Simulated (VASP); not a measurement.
# La3ScAs8 (an ordered alloy cell) in VASP: single point with PBE

Aim: the single point of La3ScAs8 (an ordered alloy cell) with PBE.

Everything below comes from runs of VASP 6.6.1. Logs are shortened: lines on timing, memory, paths and dates and some standing lists are left out, and cuts for length are marked.

## 1. The cell of the first run

The cell holds an ordered alloy, 12 atoms: a = 4.144 Å, b = 6.875 Å, c = 10.172 Å, α = 90.29°, β = 96.30°, γ = 90.10°.

## 2. Single point, PBE

Input file INCAR:

```
SYSTEM = La3ScAs8
  ALGO = Normal
  EDIFF = 1E-6
  ENCUT = 520
  GGA = PE
  ISIF = 2
  ISMEAR = 0
  LASPH = .True.
  LCHARG = .True.
  LELF = .True.
  LREAL = .False.
  LVHAR = .True.
  LWAVE = .False.
  NBANDS = 54
  NELM = 100
  PREC = Accurate
  SIGMA = 0.05
```

Input file KPOINTS:

```
k-points
0
Gamma
  6 4 2
  0 0 0
```

Input file POSCAR:

```
La3ScAs8
1.0
   -4.1443608081      0.0037864130      0.0080217324
    0.0061866160     -6.8751359454     -0.0183601612
    1.1350669507      0.0259824071     10.1080256302
As La Sc
8 3 1
Direct
    0.7069722714      0.6530238142      0.1570267500
    0.7858685774      0.1479205057      0.3284588474
    0.3181682479      0.3828761179      0.8287151821
    0.2189786513      0.8399120129      0.6930491341
    0.1862784782      0.3764542193      0.4488770796
    0.2913107833      0.8713963756      0.0400288183
    0.8327942496      0.6212442834      0.5563292583
    0.6624947367      0.1136935490      0.9449243046
    0.2155570981      0.3166174088      0.1316978701
    0.2750315742      0.8164172236      0.3621341982
    0.7485595968      0.1864098040      0.6464473887
    0.7616386747      0.6954308648      0.8606075637
```

Potentials or basis: VASP PAW PBE potentials, release 64 (As, La, Sc_sv).

On the command line:

```bash
cat potpaw_PBE.64/As/POTCAR potpaw_PBE.64/La/POTCAR potpaw_PBE.64/Sc_sv/POTCAR > POTCAR
mpirun -np 1 vasp_std > vasp.out
```

OUTCAR:

```text
SYSTEM = La3ScAs8
   EDIFF = 1E-6
   ENCUT = 520
   GGA = PE
   ISIF = 2
   ISMEAR = 0
   LASPH = .True.
   LREAL = .False.
   NELM = 100
   PREC = Accurate

 ion  position               nearest neighbor table
   1  0.707  0.653  0.157-   6 2.49  12 3.06   9 3.07  10 3.10   9 3.16  10 3.17
   2  0.786  0.148  0.328-   5 2.50  10 3.05   9 3.05   9 3.15  10 3.15  11 3.26
   3  0.318  0.383  0.829-   8 2.55  12 2.82  11 3.03  11 3.14   9 3.19
   4  0.219  0.840  0.693-   7 2.50  12 2.85  12 2.86  11 3.09
   5  0.186  0.376  0.449-   2 2.50   7 2.55  11 3.14  10 3.19  11 3.19   9 3.27
   6  0.291  0.871  0.040-   1 2.49   8 2.53  12 2.95  12 3.06   9 3.22
   7  0.833  0.621  0.556-   4 2.50   5 2.55  10 3.14  11 3.16  10 3.18
   8  0.662  0.114  0.945-   6 2.53   3 2.55  12 3.04   9 3.12   9 3.13  11 3.14
   9  0.216  0.317  0.132-   2 3.05   1 3.07   8 3.12   8 3.13   2 3.15   1 3.16   3 3.19   6 3.22
                             5 3.27
  10  0.275  0.816  0.362-   2 3.05   1 3.10   7 3.14   2 3.15   1 3.17   7 3.18   5 3.19
  11  0.749  0.186  0.646-   3 3.03   4 3.09   3 3.14   8 3.14   5 3.14   7 3.16   5 3.19   2 3.26

  12  0.762  0.695  0.861-   3 2.82   4 2.85   4 2.86   6 2.95   8 3.04   6 3.06   1 3.06

  LATTYP: Found a triclinic cell.
 ALAT       =    10.5542005830
 B/A-ratio  =     0.3926749609
 C/A-ratio  =     0.6514148741
 COS(alpha) =     0.0018186414
 COS(beta)  =     0.0056367675
 COS(gamma) =     0.2869847403

  Lattice vectors:

 A1 = (   3.0092938574,  -0.0297688201, -10.1160473626)
 A2 = (   4.1443608081,  -0.0037864130,  -0.0080217324)
 A3 = (   0.0061866160,  -6.8751359454,  -0.0183601612)

Analysis of symmetry for initial positions (statically):
=====================================================================
 Subroutine PRICEL returns:
 Original cell was already a primitive cell.

 Routine SETGRP: Setting up the symmetry group for a
 triclinic supercell.

 Subroutine GETGRP returns: Found  1 space group operations
 (whereof  1 operations were pure point group operations)
 out of a pool of  2 trial point group operations.

The static configuration has the point symmetry C_1 .

Analysis of symmetry for dynamics (positions and initial velocities):
=====================================================================
 Subroutine PRICEL returns:
 Original cell was already a primitive cell.

 Routine SETGRP: Setting up the symmetry group for a
 triclinic supercell.

 Subroutine GETGRP returns: Found  1 space group operations
 (whereof  1 operations were pure point group operations)
 out of a pool of  2 trial point group operations.
[... 128 lines left out ...]
   ISYM   =      2    0-nonsym 1-usesym 2-fastsym
   POTIM  = 0.5000    time-step for ionic-motion
   TEBEG  =    0.0;   TEEND  =   0.0 temperature during run
   PSTRESS=    0.0 pullay stress
   NELECT =      84.0000    total number of electrons
   NUPDOWN=      -1.0000    fix difference up-down
   EMIN   =  10.00;   EMAX   =-10.00  energy-range for DOS
   EFERMI =   0.00;   METHOD = LEGACY
   ISMEAR =     0;   SIGMA  =   0.05  broadening in eV -4-tet -1-fermi 0-gaus
   EFERMI_NEDOS =   21; number of points for ismear=-14 and -15
   IALGO  =     38    algorithm
   IMIX   =      4    mixing-type and parameters
     AMIX     =   0.40;   BMIX     =  1.00
     AMIX_MAG =   1.60;   BMIX_MAG =  1.00
  volume/ion in A,a.u.               =      24.01       162.00
  Fermi-wavevector in a.u.,A,eV,Ry     =   1.085598  2.051484 16.034793  1.178524
  Thomas-Fermi vector in A             =   2.221716
   LORBIT       =      0    0 simple, 1 ext, 2 COOP (PROOUT), +10 PAW based schemes
   GGA     = PE    functional components
   LHFCALC =     F    Hartree Fock is set to
   AEXX    =    0.0000 exact exchange contribution
   IVDW    =     0    specifies the selected vdW correction
   LEPSILON=     F    determine dielectric tensor
   LRPA    =     F    only Hartree local field effects (RPA)
 non-spin polarized calculation
 Gauss-broadening in eV      SIGMA  =   0.05
  energy-cutoff  :      520.00
  volume of cell :      288.07
 maximum number of plane-waves:      7784
   NGX = 15   NGY = 25   NGZ = 37

 number of electron      83.9999998 magnetization

 Free energy of the ion-electron system (eV)
  ---------------------------------------------------
  ext. energy  EPLUGINS =         0.00000000
  ---------------------------------------------------
  free energy    TOTEN  =       -70.01911782 eV

  energy without entropy =      -70.01849323  energy(sigma->0) =      -70.01880553

 E-fermi :   6.4170     XC(G=0): -10.0839

 val. band max:        6.3771847416   @ k =   0.5000  -0.0000   0.5000
 cond. band min:       6.4568974152   @ k =   0.0000   0.5000   0.5000
 fundamental gap:      0.0797126736
 Fermi energy:         6.4170104509

 k-point     1 :       0.0000    0.0000    0.0000
  band No.  band energies     occupation
      1     -43.6849      2.00000
      2     -26.1622      2.00000
      3     -26.0652      2.00000
      4     -26.0456      2.00000
      5     -22.3683      2.00000
      6     -22.2979      2.00000
[... 1357 lines left out ...]
     53       8.4573      0.00000
     54       8.5514      0.00000

 [... further k-points ...]
[... 5 lines left out ...]
  --------------------------------------------------------------------------------------
  -------------------------------------------------------------------------------------
  Total        0.1723702      0.1984362      0.1275903      0.0046837      0.0004202     -0.0787120
  in kB        0.9586865      1.1036603      0.7096302      0.0260498      0.0023370     -0.4377794
  external PRESSURE =       0.9239923 kB  Pullay stress =       0.0000000 kB

 VOLUME and BASIS-vectors are now :
 -----------------------------------------------------------------------------
  energy-cutoff  :      520.00
  volume of cell :      288.07
      direct lattice vectors                 reciprocal lattice vectors
    -4.144360808  0.003786413  0.008021732    -0.241239561 -0.000289426  0.027090411
     0.006186616 -6.875135945 -0.018360161    -0.000132138 -0.145452826  0.000388721
     1.135066951  0.025982407 10.108025630     0.000191208 -0.000263970  0.098910496

 POSITION                                       TOTAL-FORCE (eV/Angst)
 -----------------------------------------------------------------------------------
     -2.74767     -4.48287      1.58091        -0.021383      0.026735      0.022089
     -2.88319     -1.00546      3.32366         0.020497      0.020851     -0.019209
     -0.37559     -2.60959      8.37220         0.019081     -0.008832     -0.014309
     -0.11567     -5.75567      6.99169        -0.015248     -0.024327      0.007664
     -0.26017     -2.57581      4.53184        -0.035869     -0.004141      0.010730
     -1.15647     -5.98883      0.39095         0.036335     -0.007262     -0.000801
     -2.81609     -4.25353      5.61866         0.033700      0.003752     -0.018590
     -1.67236     -0.75460      9.55455        -0.029866     -0.006172      0.004681
     -0.74190     -2.17255      1.32712        -0.001984      0.006561      0.007247
     -0.72373     -5.60253      3.64768        -0.003064      0.004871     -0.004513
     -2.36739     -1.26196      6.53689         0.001914     -0.012884      0.002957
     -2.17536     -4.75594      8.69238        -0.004112      0.000848      0.002054
 -----------------------------------------------------------------------------------
    total drift:                               -0.000191      0.000030      0.000437

  FREE ENERGIE OF THE ION-ELECTRON SYSTEM (eV)
  ---------------------------------------------------
  free  energy   TOTEN  =       -70.0191178199 eV

  energy  without entropy=      -70.0184932313  energy(sigma->0) =      -70.01880553
```

stdout:

```text
POSCAR found type information on POSCAR AsLaSc
 POSCAR found :  3 types and      12 ions
 scaLAPACK will be used
 LDA part: xc-table for (Slater+PW92), standard interpolation
 POSCAR, INCAR and KPOINTS ok, starting setup
 FFT: planning ... GRIDC
 FFT: planning ... GRID_SOFT
 FFT: planning ... GRID
 WAVECAR not read
 entering main loop
```

Wall time 12 min (1 thread of Intel Xeon Platinum 8259CL at 2.50GHz (Skylake/Cascade Lake), shared host); peak memory 0.6 GiB.

Results:

- Free energy: -70.0191 eV
- Pressure: 0.1 GPa
- Largest force: 0.041 eV/Å
- Band gap on the k mesh: 0.08 eV (least direct gap 0.67 eV)

Forces in eV/Å, atoms in the order of the input:
```
As  -0.021  0.027  0.022
As   0.020  0.021 -0.019
As   0.019 -0.009 -0.014
As  -0.015 -0.024  0.008
As  -0.036 -0.004  0.011
As   0.036 -0.007 -0.001
As   0.034  0.004 -0.019
As  -0.030 -0.006  0.005
La  -0.002  0.007  0.007
La  -0.003  0.005 -0.005
La   0.002 -0.013  0.003
Sc  -0.004  0.001  0.002
```

Caveat: semilocal functionals underestimate gaps, and a narrow one can read as zero; spin-orbit coupling is left out, which moves the levels of the heavy elements.
